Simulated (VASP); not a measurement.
# HfPt (P1) in VASP: reference runs

How does HfPt come out in PBE? The cell is run as given.

Everything below comes from runs of VASP 6.6.1. Logs are shortened: lines on timing, memory, paths and dates and some standing lists are left out, and cuts for length are marked.

## (1) The cell of the first run

The typed cell holds 8 atoms: a = 4.290 Å, b = 4.695 Å, c = 6.946 Å, α = 109.53°, β = 82.68°, γ = 91.76°.

The cell comes from a database or a generator and needn't be the stable form of this composition.

## (2) Single point, PBE

File INCAR:

```
SYSTEM = HfPt
PREC = Accurate ; ENCUT = 520
EDIFF = 1E-7 ; ISMEAR = -1
SIGMA = 0.05 ; LREAL = .False.
LASPH = .True. ; NELM = 60
ALGO = Normal ; ISIF = 2
LWAVE = .False. ; LCHARG = .False.
GGA = PE ; NBANDS = 50
```

File KPOINTS:

```
regular mesh
0
Gamma
  6 6 4
  0 0 0
```

File POSCAR:

```
HfPt
1.0
   -0.2770252600     -0.0318421800     -4.2810954400
    1.6431244800     -4.3977915800      0.0709423400
   -6.9308749500     -0.1170147400     -0.4379378300
Hf Pt
4 4
Direct
    0.2899108700      0.7210585300      0.4336476700
    0.2710311300      0.7524033700      0.9634212200
    0.7238407600      0.2868478600      0.0765798000
    0.7407443400      0.3014686000      0.5729182100
    0.2031815700      0.1446090900      0.2589498700
    0.2703160000      0.1713302400      0.7877136800
    0.7743384600      0.8186439100      0.1865404000
    0.7266368600      0.8036384100      0.7202291400
```

Potentials or basis: VASP PAW PBE potentials, release 64 (Hf_pv, Pt).

The run is started by

```sh
cat potpaw_PBE.64/Hf_pv/POTCAR potpaw_PBE.64/Pt/POTCAR > POTCAR
mpirun -np 1 vasp_std > vasp.out
```

OUTCAR:

```text
SYSTEM = HfPt
   PREC = Accurate
   ENCUT = 520
   EDIFF = 1E-7
   ISMEAR = -1
   LREAL = .False.
   LASPH = .True.
   NELM = 60
   ISIF = 2
   GGA = PE

 ion  position               nearest neighbor table
   1  0.290  0.721  0.434-   5 2.61   6 2.65   7 2.65   5 2.71   8 2.83   8 2.88   3 3.07   7 3.10
                             4 3.24   4 3.25   4 3.28   2 3.33   4 3.46   2 3.62   3 3.75
   2  0.271  0.752  0.963-   5 2.25   7 2.43   8 2.48   6 2.59   6 2.64   7 2.77   3 3.08   8 3.11
                             4 3.31   3 3.31   3 3.32   1 3.33   3 3.36   1 3.62   4 3.80
   3  0.724  0.287  0.077-   7 2.37   7 2.58   5 2.61   8 2.74   5 2.76   6 2.82   6 2.88   1 3.07
                             2 3.08   2 3.31   2 3.32   2 3.36   4 3.44   4 3.51   1 3.75
   4  0.741  0.301  0.573-   8 2.23   6 2.54   5 2.67   8 2.84   7 2.87   6 3.05   1 3.24   1 3.25
                             5 3.27   1 3.28   2 3.31   3 3.44   1 3.46   3 3.51   2 3.80
   5  0.203  0.145  0.259-   2 2.25   7 2.35   3 2.61   1 2.61   4 2.67   1 2.71   3 2.76   7 2.83
                             4 3.27   6 3.29
   6  0.270  0.171  0.788-   4 2.54   8 2.54   2 2.59   2 2.64   1 2.65   3 2.82   8 2.85   3 2.88
                             4 3.05   5 3.29
   7  0.774  0.819  0.187-   5 2.35   3 2.37   2 2.43   3 2.58   1 2.65   2 2.77   5 2.83   4 2.87
                             1 3.10   8 3.25
   8  0.727  0.804  0.720-   4 2.23   2 2.48   6 2.54   3 2.74   1 2.83   4 2.84   6 2.85   1 2.88
                             2 3.11   7 3.25

  LATTYP: Found a triclinic cell.
 ALAT       =     4.6952594873
 B/A-ratio  =     1.3336962774
 C/A-ratio  =     2.6616970109
 COS(alpha) =     0.0022196533
 COS(beta)  =     0.5866542366
 COS(gamma) =     0.7287475459

  Lattice vectors:

 A1 = (  -1.6431244800,   4.3977915800,  -0.0709423400)
 A2 = (  -1.3660992200,   4.4296337600,   4.2101531000)
 A3 = (   3.0905754700,   8.8489135400,  -8.2661377300)

Analysis of symmetry for initial positions (statically):
=====================================================================
 Subroutine PRICEL returns:
 Original cell was already a primitive cell.

 Routine SETGRP: Setting up the symmetry group for a
 triclinic supercell.

 Subroutine GETGRP returns: Found  1 space group operations
 (whereof  1 operations were pure point group operations)
 out of a pool of  2 trial point group operations.

The static configuration has the point symmetry C_1 .

Analysis of symmetry for dynamics (positions and initial velocities):
=====================================================================
 Subroutine PRICEL returns:
 Original cell was already a primitive cell.

 Routine SETGRP: Setting up the symmetry group for a
 triclinic supercell.

 Subroutine GETGRP returns: Found  1 space group operations
 (whereof  1 operations were pure point group operations)
 out of a pool of  2 trial point group operations.

The dynamic configuration has the point symmetry C_1 .

 Subroutine INISYM returns: Found  1 space group operations
 (whereof  1 operations are pure point group operations),
 and found     1 'primitive' translations

----------------------------------------------------------------------------------------

                                     Primitive cell

  volume of cell :     130.7701

  direct lattice vectors                    reciprocal lattice vectors
    -0.277025260 -0.031842180 -4.281095440     0.014791301  0.001742706 -0.234555167
     1.643124480 -4.397791580  0.070942340     0.003724140 -0.225972199  0.001439764
    -6.930874950 -0.117014740 -0.437937830    -0.143990239 -0.053641601  0.009716438

  length of vectors
     4.290167256  4.695259487  6.945682800     0.235027543  0.226007471  0.153964344

  position of ions in fractional coordinates (direct lattice)
     0.289910870  0.721058530  0.433647670
     0.271031130  0.752403370  0.963421220
     0.723840760  0.286847860  0.076579800
     0.740744340  0.301468600  0.572918210
     0.203181570  0.144609090  0.258949870
     0.270316000  0.171330240  0.787713680
     0.774338460  0.818643910  0.186540400
     0.726636860  0.803638410  0.720229140

  ion indices of the primitive-cell ions
   primitive index   ion index
                 1           1
                 2           2
                 3           3
                 4           4
                 5           5
                 6           6
                 7           7
                 8           8

----------------------------------------------------------------------------------------

 KPOINTS: regular mesh

Automatic generation of k-mesh.
 Grid dimensions read from file:
 generate k-points for:    6    6    4

 Generating k-lattice:

  Cartesian coordinates                     Fractional coordinates (reciprocal lattice)
     0.002465217  0.000290451 -0.039092528     0.166666667  0.000000000  0.000000000
     0.000620690 -0.037662033  0.000239961     0.000000000  0.166666667 -0.000000000
    -0.035997560 -0.013410400  0.002429110     0.000000000 -0.000000000  0.250000000

  Length of vectors
     0.039171257  0.037667912  0.038491086

  Shift w.r.t. Gamma in fractional coordinates (k-lattice)
     0.000000000  0.000000000  0.000000000

 Subroutine IBZKPT returns following result:
 ===========================================

 Found     76 irreducible k-points:

 Following reciprocal coordinates:
            Coordinates               Weight
  0.000000  0.000000  0.000000      1.000000
  0.166667 -0.000000  0.000000      2.000000
  0.333333  0.000000  0.000000      2.000000
  0.500000 -0.000000  0.000000      1.000000
 -0.000000  0.166667  0.000000      2.000000
  0.166667  0.166667  0.000000      2.000000
[... 16 lines left out ...]
  0.333333  0.000000  0.250000      2.000000
  0.500000  0.000000  0.250000      2.000000
 [... further k-points ...]
   k-points           NKPTS =     76   k-points in BZ     NKDIM =     76   number of bands    NBANDS=     50
   number of dos      NEDOS =    301   number of ions     NIONS =      8
   total plane-waves  NPLWV =  62208
   dimension x,y,z NGX =    32 NGY =   36 NGZ =   54
   dimension x,y,z NGXF=    64 NGYF=   72 NGZF=  108
   ions per type =               4   4
   NGX,Y,Z   is equivalent  to a cutoff of  12.40, 12.75, 12.92 a.u.
   NGXF,Y,Z  is equivalent  to a cutoff of  24.80, 25.49, 25.85 a.u.
 SYSTEM =  HfPt
   PREC   = accura    normal or accurate (medium, high low for compatibility)
   ISTART =      0    job   : 0-new  1-cont  2-samecut
   ICHARG =      2    charge: 1-file 2-atom 10-const
   ISPIN  =      1    spin polarized calculation?
   LNONCOLLINEAR =      F non collinear calculations
   LSORBIT =      F    spin-orbit coupling
   LASPH  =      T    aspherical Exc in radial PAW
   ENCUT  =  520.0 eV  38.22 Ry    6.18 a.u.   7.98  8.73 12.91*2*pi/ulx,y,z
   NELM   =     60;   NELMIN=  2; NELMDL= -5     # of ELM steps
   EDIFF  = 0.1E-06   stopping-criterion for ELM
   LREAL  =      F    real-space projection
   EDIFFG = 0.1E-05   stopping-criterion for IOM
   NSW    =      0    number of steps for IOM
   IBRION =     -1    ionic relax: 0-MD 1-quasi-New 2-CG
   NFREE  =      0    steps in history (QN), initial steepest desc. (CG)
   ISIF   =      2    stress and relaxation
   ISYM   =      2    0-nonsym 1-usesym 2-fastsym
   POTIM  = 0.5000    time-step for ionic-motion
   TEBEG  =    0.0;   TEEND  =   0.0 temperature during run
   PSTRESS=    0.0 pullay stress
   NELECT =      80.0000    total number of electrons
   NUPDOWN=      -1.0000    fix difference up-down
   EMIN   =  10.00;   EMAX   =-10.00  energy-range for DOS
   EFERMI =   0.00;   METHOD = LEGACY
   ISMEAR =    -1;   SIGMA  =   0.05  broadening in eV -4-tet -1-fermi 0-gaus
   EFERMI_NEDOS =   21; number of points for ismear=-14 and -15
   IALGO  =     38    algorithm
   IMIX   =      4    mixing-type and parameters
     AMIX     =   0.40;   BMIX     =  1.00
     AMIX_MAG =   1.60;   BMIX_MAG =  1.00
  volume/ion in A,a.u.               =      16.35       110.31
  Fermi-wavevector in a.u.,A,eV,Ry     =   1.389746  2.626238 26.278193  1.931393
  Thomas-Fermi vector in A             =   2.513747
   LORBIT       =      0    0 simple, 1 ext, 2 COOP (PROOUT), +10 PAW based schemes
   GGA     = PE    functional components
   LHFCALC =     F    Hartree Fock is set to
   AEXX    =    0.0000 exact exchange contribution
   IVDW    =     0    specifies the selected vdW correction
   LEPSILON=     F    determine dielectric tensor
   LRPA    =     F    only Hartree local field effects (RPA)
 non-spin polarized calculation
  energy-cutoff  :      520.00
  volume of cell :      130.77
 maximum number of plane-waves:      3546
   NGX = 15   NGY = 17   NGZ = 25

 number of electron      80.0000005 magnetization

 Free energy of the ion-electron system (eV)
  ---------------------------------------------------
  ext. energy  EPLUGINS =         0.00000000
  ---------------------------------------------------
  free energy    TOTEN  =       -65.23429314 eV

  energy without entropy =      -65.19736527  energy(sigma->0) =      -65.21582920

 E-fermi :   9.5949     XC(G=0): -12.7885

 val. band max:        9.5928788273   @ k =   0.5000  -0.3333   0.2500
 cond. band min:       9.6183881157   @ k =   0.1667  -0.3333   0.2500
 fundamental gap:      0.0255092885
 Fermi energy:         9.5948674324

 k-point     1 :       0.0000    0.0000    0.0000
  band No.  band energies     occupation
      1     -21.6456      2.00000
      2     -21.6170      2.00000
      3     -21.5780      2.00000
      4     -21.5277      2.00000
      5     -21.4533      2.00000
      6     -21.3972      2.00000
[... 42 lines left out ...]
     49      12.3609      0.00000
     50      12.9401      0.00000

 k-point     2 :       0.1667   -0.0000    0.0000
  band No.  band energies     occupation
      1     -21.6389      2.00000
      2     -21.6056      2.00000
      3     -21.5665      2.00000
      4     -21.5205      2.00000
      5     -21.4600      2.00000
      6     -21.3905      2.00000
[... 42 lines left out ...]
     49      12.4676      0.00000
     50      13.0733      0.00000

 k-point     3 :       0.3333    0.0000    0.0000
  band No.  band energies     occupation
      1     -21.6235      2.00000
      2     -21.5784      2.00000
      3     -21.5487      2.00000
      4     -21.4959      2.00000
      5     -21.4692      2.00000
      6     -21.3881      2.00000
[... 42 lines left out ...]
     49      12.2540      0.00000
     50      12.7005      0.00000

 k-point     4 :       0.5000   -0.0000    0.0000
  band No.  band energies     occupation
      1     -21.6117      2.00000
      2     -21.5752      2.00000
      3     -21.5240      2.00000
      4     -21.4934      2.00000
      5     -21.4610      2.00000
      6     -21.3957      2.00000
[... 999 lines left out ...]
 k-point    23 :       0.3333    0.0000    0.2500
  band No.  band energies     occupation
      1     -21.6266      2.00000
      2     -21.5688      2.00000
      3     -21.5537      2.00000
      4     -21.4925      2.00000
      5     -21.4604      2.00000
      6     -21.4067      2.00000
[... 42 lines left out ...]
     49      12.1657      0.00000
     50      12.6934      0.00000

 k-point    24 :       0.5000    0.0000    0.2500
  band No.  band energies     occupation
      1     -21.6066      2.00000
      2     -21.5727      2.00000
      3     -21.5261      2.00000
      4     -21.4890      2.00000
      5     -21.4618      2.00000
      6     -21.4110      2.00000
[... 42 lines left out ...]
     49      12.0766      0.00000
     50      12.3658      0.00000

 [... further k-points ...]

------------------------ aborting loop because EDIFF is reached ----------------------------------------

  FORCE on cell =-STRESS in cart. coord.  units (eV):
  Direction    XX          YY          ZZ          XY          YZ          ZX
  --------------------------------------------------------------------------------------
  -------------------------------------------------------------------------------------
  Total       32.8990623     67.2198940     40.6343221      5.4835073      3.4453365    -13.2931535
  in kB      403.0746596    823.5686358    497.8459691     67.1831555     42.2117752   -162.8658371
  external PRESSURE =     574.8297548 kB  Pullay stress =       0.0000000 kB

 VOLUME and BASIS-vectors are now :
 -----------------------------------------------------------------------------
  energy-cutoff  :      520.00
  volume of cell :      130.77
      direct lattice vectors                 reciprocal lattice vectors
    -0.277025260 -0.031842180 -4.281095440     0.014791301  0.001742706 -0.234555167
     1.643124480 -4.397791580  0.070942340     0.003724140 -0.225972199  0.001439764
    -6.930874950 -0.117014740 -0.437937830    -0.143990239 -0.053641601  0.009716438

 POSITION                                       TOTAL-FORCE (eV/Angst)
 -----------------------------------------------------------------------------------
     -1.90108     -3.23104     -1.37989        -0.702144     -0.135981      1.188874
     -5.51614     -3.43028     -1.52885         4.375579      6.907009     -0.152933
     -0.25996     -1.29351     -3.11202         1.761034      0.775646     -1.306149
     -3.68068     -1.41642     -3.40071         0.496036      5.147148     -0.843421
     -1.61342     -0.67273     -0.97298        -4.500593     -8.136093     -4.073255
     -5.25291     -0.85426     -1.49006        -0.463932     -1.120442      2.957301
     -0.16227     -3.64671     -3.33863        -2.270294      0.998163      6.037376
     -3.87264     -3.64165     -3.36921         1.304314     -4.435450     -3.807793
 -----------------------------------------------------------------------------------
    total drift:                               -0.000042     -0.000063     -0.000140

  FREE ENERGIE OF THE ION-ELECTRON SYSTEM (eV)
  ---------------------------------------------------
  free  energy   TOTEN  =       -65.2342931351 eV

  energy  without entropy=      -65.1973652676  energy(sigma->0) =      -65.21582920
```

Wall time 7.5 min (1 thread of Intel Xeon Platinum 8259CL at 2.50GHz (Skylake/Cascade Lake), shared host); peak memory 0.5 GiB.

What came out:

```yaml
Free_energy: -65.2343 eV
Pressure: 57.5 GPa
Largest_force: 10.151 eV/Å
Band_gap_on_the_k_mesh: none (metal or under the smearing width)
```

Forces on the atoms (eV/Å):
```
Hf  -0.702 -0.136  1.189
Hf   4.376  6.907 -0.153
Hf   1.761  0.776 -1.306
Hf   0.496  5.147 -0.843
Pt  -4.501 -8.136 -4.073
Pt  -0.464 -1.120  2.957
Pt  -2.270  0.998  6.037
Pt   1.304 -4.435 -3.808
```

Caveat: so large a pressure means that the cell lies far from this level's equilibrium, or that cutoff or potentials fall short; forces of over 1 eV/Å show positions far from the minimum, so gaps and moduli don't describe the material at rest.
